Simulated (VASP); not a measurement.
# KF (Fm-3m) in VASP: single point with r2SCAN

Aim: the single point of KF with r2SCAN.

Program: VASP 6.6.1. These are calculated values, not measurements. Logs are shortened: lines on timing, memory, paths and dates and some standing lists are left out, and cuts for length are marked.

### Step 1. The crystal as given

The structure is cubic, space group Fm-3m (No. 225). The conventional cell has a = 5.309 Å, b = 5.309 Å, c = 5.309 Å, α = 90.00°, β = 90.00°, γ = 90.00°. K (site symmetry m-3m) has 6 F at 2.65 Å as nearest neighbours. F (site symmetry m-3m) has 6 K at 2.65 Å as nearest neighbours.

The cell is a database's computed one.

### Step 2. Single point, r2SCAN

Contents of POSCAR:

```
KF
1.0
    0.0000000000      2.6544134000      2.6544134000
    2.6544134000      0.0000000000      2.6544134000
    2.6544134000      2.6544134000      0.0000000000
K F
1 1
Direct
    0.0000000000      0.0000000000      0.0000000000
    0.5000000000      0.5000000000      0.5000000000
```

Contents of INCAR.step1:

```
SYSTEM = KF
ALGO = Normal ; EDIFF = 1E-4
ENCUT = 520 ; GGA = PE
ISMEAR = -1 ; ISYM = 0
LASPH = .True. ; LCHARG = .False.
LREAL = .False. ; LWAVE = .True.
NBANDS = 15 ; NELM = 80
PREC = Accurate ; SIGMA = 0.01
```

Contents of INCAR.step2:

```
SYSTEM = KF
ALGO = Normal ; EDIFF = 1E-6
ENCUT = 520 ; ISIF = 2
ISMEAR = -1 ; ISTART = 1
ISYM = 0 ; LASPH = .True.
LCHARG = .True. ; LELF = .True.
LMIXTAU = .True. ; LREAL = .False.
LVHAR = .True. ; LWAVE = .False.
METAGGA = R2SCAN ; NBANDS = 15
NELM = 80 ; PREC = Accurate
SIGMA = 0.01
```

Contents of KPOINTS:

```
Automatic mesh
0
Gamma
  3 3 3
  0.25 0.25 0.25
```

Potentials or basis: VASP PAW PBE potentials, release 64 (K_sv, F).

Launch:

```sh
> cat potpaw_PBE.64/K_sv/POTCAR potpaw_PBE.64/F/POTCAR > POTCAR
> cp INCAR.step1 INCAR
> mpirun -np 1 vasp_std > vasp.out
> cp INCAR.step2 INCAR
> mpirun -np 1 vasp_std > vasp.out
```

OUTCAR:

```text
SYSTEM = KF
   EDIFF = 1E-6
   ENCUT = 520
   ISIF = 2
   ISMEAR = -1
   ISTART = 1
   ISYM = 0
   LASPH = .True.
   LREAL = .False.
   METAGGA = R2SCAN
   NELM = 80
   PREC = Accurate

 ion  position               nearest neighbor table
   1  0.000  0.000  0.000-   2 2.65   2 2.65   2 2.65   2 2.65   2 2.65   2 2.65
   2  0.500  0.500  0.500-   1 2.65   1 2.65   1 2.65   1 2.65   1 2.65   1 2.65

IMPORTANT INFORMATION: All symmetrisations will be switched off!
NOSYMM: (Re-)initialisation of all symmetry stuff for point group C_1.

----------------------------------------------------------------------------------------

                                     Primitive cell

  volume of cell :      37.4055

  direct lattice vectors                    reciprocal lattice vectors
     0.000000000  2.654413400  2.654413400    -0.188365535  0.188365535  0.188365535
     2.654413400  0.000000000  2.654413400     0.188365535 -0.188365535  0.188365535
     2.654413400  2.654413400  0.000000000     0.188365535  0.188365535 -0.188365535

  length of vectors
     3.753907430  3.753907430  3.753907430     0.326258677  0.326258677  0.326258677

  position of ions in fractional coordinates (direct lattice)
     0.000000000  0.000000000  0.000000000
     0.500000000  0.500000000  0.500000000

  ion indices of the primitive-cell ions
   primitive index   ion index
                 1           1
                 2           2

----------------------------------------------------------------------------------------

 KPOINTS: Automatic mesh

Automatic generation of k-mesh.
 Grid dimensions read from file:
 generate k-points for:    3    3    3

 Generating k-lattice:

  Cartesian coordinates                     Fractional coordinates (reciprocal lattice)
    -0.062788512  0.062788512  0.062788512     0.333333333  0.000000000  0.000000000
     0.062788512 -0.062788512  0.062788512     0.000000000  0.333333333  0.000000000
     0.062788512  0.062788512 -0.062788512     0.000000000  0.000000000  0.333333333

  Length of vectors
     0.108752892  0.108752892  0.108752892

  Shift w.r.t. Gamma in fractional coordinates (k-lattice)
     0.250000000  0.250000000  0.250000000

 Subroutine IBZKPT returns following result:
 ===========================================

 Found    108 irreducible k-points:

 Following reciprocal coordinates:
            Coordinates               Weight
  0.083333  0.083333  0.083333      2.000000
  0.083333  0.000000  0.000000      2.000000
  0.000000  0.000000 -0.083333      2.000000
  0.000000  0.083333  0.000000      2.000000
  0.416667  0.083333  0.083333      2.000000
  0.083333  0.416667  0.083333      2.000000
[... 16 lines left out ...]
  0.000000 -0.333333 -0.083333      2.000000
 -0.333333  0.000000 -0.083333      2.000000
 [... further k-points ...]
   k-points           NKPTS =    108   k-points in BZ     NKDIM =    108   number of bands    NBANDS=     15
   number of dos      NEDOS =    301   number of ions     NIONS =      2
   total plane-waves  NPLWV =  21952
   dimension x,y,z NGX =    28 NGY =   28 NGZ =   28
   dimension x,y,z NGXF=    56 NGYF=   56 NGZF=   56
   ions per type =               1   1
   NGX,Y,Z   is equivalent  to a cutoff of  12.40, 12.40, 12.40 a.u.
   NGXF,Y,Z  is equivalent  to a cutoff of  24.80, 24.80, 24.80 a.u.
 SYSTEM =  KF
   PREC   = accura    normal or accurate (medium, high low for compatibility)
   ISTART =      1    job   : 0-new  1-cont  2-samecut
   ICHARG =      0    charge: 1-file 2-atom 10-const
   ISPIN  =      1    spin polarized calculation?
   LNONCOLLINEAR =      F non collinear calculations
   LSORBIT =      F    spin-orbit coupling
   LASPH  =      T    aspherical Exc in radial PAW
   ENCUT  =  520.0 eV  38.22 Ry    6.18 a.u.   6.98  6.98  6.98*2*pi/ulx,y,z
   NELM   =     80;   NELMIN=  2; NELMDL=  0     # of ELM steps
   EDIFF  = 0.1E-05   stopping-criterion for ELM
   LREAL  =      F    real-space projection
   EDIFFG = 0.1E-04   stopping-criterion for IOM
   NSW    =      0    number of steps for IOM
   IBRION =     -1    ionic relax: 0-MD 1-quasi-New 2-CG
   NFREE  =      0    steps in history (QN), initial steepest desc. (CG)
   ISIF   =      2    stress and relaxation
   ISYM   =      0    0-nonsym 1-usesym 2-fastsym
   POTIM  = 0.5000    time-step for ionic-motion
   TEBEG  =    0.0;   TEEND  =   0.0 temperature during run
   PSTRESS=    0.0 pullay stress
   NELECT =      16.0000    total number of electrons
   NUPDOWN=      -1.0000    fix difference up-down
   EMIN   =  10.00;   EMAX   =-10.00  energy-range for DOS
   EFERMI =   0.00;   METHOD = LEGACY
   ISMEAR =    -1;   SIGMA  =   0.01  broadening in eV -4-tet -1-fermi 0-gaus
   EFERMI_NEDOS =   21; number of points for ismear=-14 and -15
   IALGO  =     38    algorithm
   IMIX   =      4    mixing-type and parameters
     AMIX     =   0.40;   BMIX     =  1.00
     AMIX_MAG =   1.60;   BMIX_MAG =  1.00
  volume/ion in A,a.u.               =      18.70       126.21
  Fermi-wavevector in a.u.,A,eV,Ry     =   1.233492  2.330962 20.701292  1.521502
  Thomas-Fermi vector in A             =   2.368220
   LORBIT       =      0    0 simple, 1 ext, 2 COOP (PROOUT), +10 PAW based schemes
   METAGGA = R2SCAN    functional components
   LHFCALC =     F    Hartree Fock is set to
   AEXX    =    0.0000 exact exchange contribution
   IVDW    =     0    specifies the selected vdW correction
   LEPSILON=     F    determine dielectric tensor
   LRPA    =     F    only Hartree local field effects (RPA)
 non-spin polarized calculation
  energy-cutoff  :      520.00
  volume of cell :       37.41
 maximum number of plane-waves:      1017
   NGX = 13   NGY = 13   NGZ = 13

 number of electron      16.0000012 magnetization

 Free energy of the ion-electron system (eV)
  ---------------------------------------------------
  ext. energy  EPLUGINS =         0.00000000
  ---------------------------------------------------
  free energy    TOTEN  =       -14.97229726 eV

  energy without entropy =      -14.97229726  energy(sigma->0) =      -14.97229726

 E-fermi :  -3.0529     XC(G=0):  -8.9976

 val. band max:       -3.3221409727   @ k =   0.0833   0.0833   0.0833
 cond. band min:       3.8378657267   @ k =   0.0000   0.0833   0.0000
 fundamental gap:      7.1600066994
 Fermi energy:        -3.0528640615

 k-point     1 :       0.0833    0.0833    0.0833
  band No.  band energies     occupation
      1     -30.3603      2.00000
      2     -23.1034      2.00000
      3     -12.8574      2.00000
      4     -12.8404      2.00000
      5     -12.8404      2.00000
      6      -3.3614      2.00000
      7      -3.3221      2.00000
      8      -3.3221      2.00000
      9       3.8379      0.00000
     10       8.0574      0.00000
     11       8.3082      0.00000
     12       8.3082      0.00000
     13      10.1642      0.00000
     14      10.1642      0.00000
     15      14.4227      0.00000

 k-point     2 :       0.0833    0.0000    0.0000
  band No.  band energies     occupation
      1     -30.3603      2.00000
      2     -23.1034      2.00000
      3     -12.8574      2.00000
      4     -12.8404      2.00000
      5     -12.8404      2.00000
      6      -3.3614      2.00000
      7      -3.3222      2.00000
      8      -3.3221      2.00000
      9       3.8379      0.00000
     10       8.0574      0.00000
     11       8.3082      0.00000
     12       8.3082      0.00000
     13      10.1642      0.00000
     14      10.1642      0.00000
     15      14.4227      0.00000

 k-point     3 :       0.0000    0.0000   -0.0833
  band No.  band energies     occupation
      1     -30.3603      2.00000
      2     -23.1034      2.00000
      3     -12.8574      2.00000
      4     -12.8404      2.00000
      5     -12.8404      2.00000
      6      -3.3614      2.00000
      7      -3.3222      2.00000
      8      -3.3221      2.00000
      9       3.8379      0.00000
     10       8.0574      0.00000
     11       8.3082      0.00000
     12       8.3082      0.00000
     13      10.1642      0.00000
     14      10.1642      0.00000
     15      14.4227      0.00000

 k-point     4 :       0.0000    0.0833    0.0000
  band No.  band energies     occupation
      1     -30.3603      2.00000
      2     -23.1034      2.00000
      3     -12.8574      2.00000
      4     -12.8404      2.00000
      5     -12.8404      2.00000
      6      -3.3614      2.00000
      7      -3.3222      2.00000
      8      -3.3221      2.00000
      9       3.8379      0.00000
     10       8.0574      0.00000
     11       8.3082      0.00000
     12       8.3082      0.00000
     13      10.1642      0.00000
     14      10.1642      0.00000
     15      14.4227      0.00000
[... 307 lines left out ...]
 k-point    22 :       0.0833    0.3333    0.0000
  band No.  band energies     occupation
      1     -30.2940      2.00000
      2     -23.1605      2.00000
      3     -13.0369      2.00000
      4     -12.8911      2.00000
      5     -12.8711      2.00000
      6      -3.8591      2.00000
      7      -3.5445      2.00000
      8      -3.4924      2.00000
      9       5.7964      0.00000
     10       7.2903      0.00000
     11       9.3007      0.00000
     12       9.4403      0.00000
     13      10.9848      0.00000
     14      11.1268      0.00000
     15      15.9680      0.00000

 k-point    23 :       0.0000   -0.3333   -0.0833
  band No.  band energies     occupation
      1     -30.2940      2.00000
      2     -23.1605      2.00000
      3     -13.0369      2.00000
      4     -12.8911      2.00000
      5     -12.8711      2.00000
      6      -3.8591      2.00000
      7      -3.5445      2.00000
      8      -3.4924      2.00000
      9       5.7964      0.00000
     10       7.2903      0.00000
     11       9.3007      0.00000
     12       9.4403      0.00000
     13      10.9848      0.00000
     14      11.1268      0.00000
     15      15.9680      0.00000

 k-point    24 :      -0.3333    0.0000   -0.0833
  band No.  band energies     occupation
      1     -30.2940      2.00000
      2     -23.1605      2.00000
      3     -13.0369      2.00000
      4     -12.8911      2.00000
      5     -12.8711      2.00000
      6      -3.8591      2.00000
      7      -3.5445      2.00000
      8      -3.4924      2.00000
      9       5.7964      0.00000
     10       7.2903      0.00000
     11       9.3007      0.00000
     12       9.4403      0.00000
     13      10.9848      0.00000
     14      11.1268      0.00000
     15      15.9680      0.00000

 [... further k-points ...]

------------------------ aborting loop because EDIFF is reached ----------------------------------------

  FORCE on cell =-STRESS in cart. coord.  units (eV):
  Direction    XX          YY          ZZ          XY          YZ          ZX
  --------------------------------------------------------------------------------------
  -------------------------------------------------------------------------------------
  Total        0.0382617      0.0382617      0.0382617      0.0000107      0.0000107      0.0000107
  in kB        1.6388489      1.6388482      1.6388484      0.0004586      0.0004589      0.0004588
  external PRESSURE =       1.6388485 kB  Pullay stress =       0.0000000 kB

 VOLUME and BASIS-vectors are now :
 -----------------------------------------------------------------------------
  energy-cutoff  :      520.00
  volume of cell :       37.41
      direct lattice vectors                 reciprocal lattice vectors
     0.000000000  2.654413400  2.654413400    -0.188365535  0.188365535  0.188365535
     2.654413400  0.000000000  2.654413400     0.188365535 -0.188365535  0.188365535
     2.654413400  2.654413400  0.000000000     0.188365535  0.188365535 -0.188365535

 POSITION                                       TOTAL-FORCE (eV/Angst)
 -----------------------------------------------------------------------------------
      0.00000      0.00000      0.00000        -0.000000     -0.000000      0.000000
      2.65441      2.65441      2.65441         0.000000      0.000000     -0.000000
 -----------------------------------------------------------------------------------
    total drift:                                0.000000     -0.000000      0.000000

  FREE ENERGIE OF THE ION-ELECTRON SYSTEM (eV)
  ---------------------------------------------------
  free  energy   TOTEN  =       -14.9722972610 eV

  energy  without entropy=      -14.9722972610  energy(sigma->0) =      -14.97229726
```

Run time: 4.7 min. Hardware: 1 thread of Intel Xeon Platinum 8259CL at 2.50GHz (Skylake/Cascade Lake), shared host; peak memory 0.2 GiB.

What came out:

```
Free energy            : -14.9723 eV
Pressure               : 0.2 GPa
Band gap on the k mesh : 7.16 eV, direct
```

Caveat: the k mesh is coarse (spacing up to 0.68 Å⁻¹), so the values aren't converged; the PAW data sets were made with another functional, which shifts forces and pressure a little.
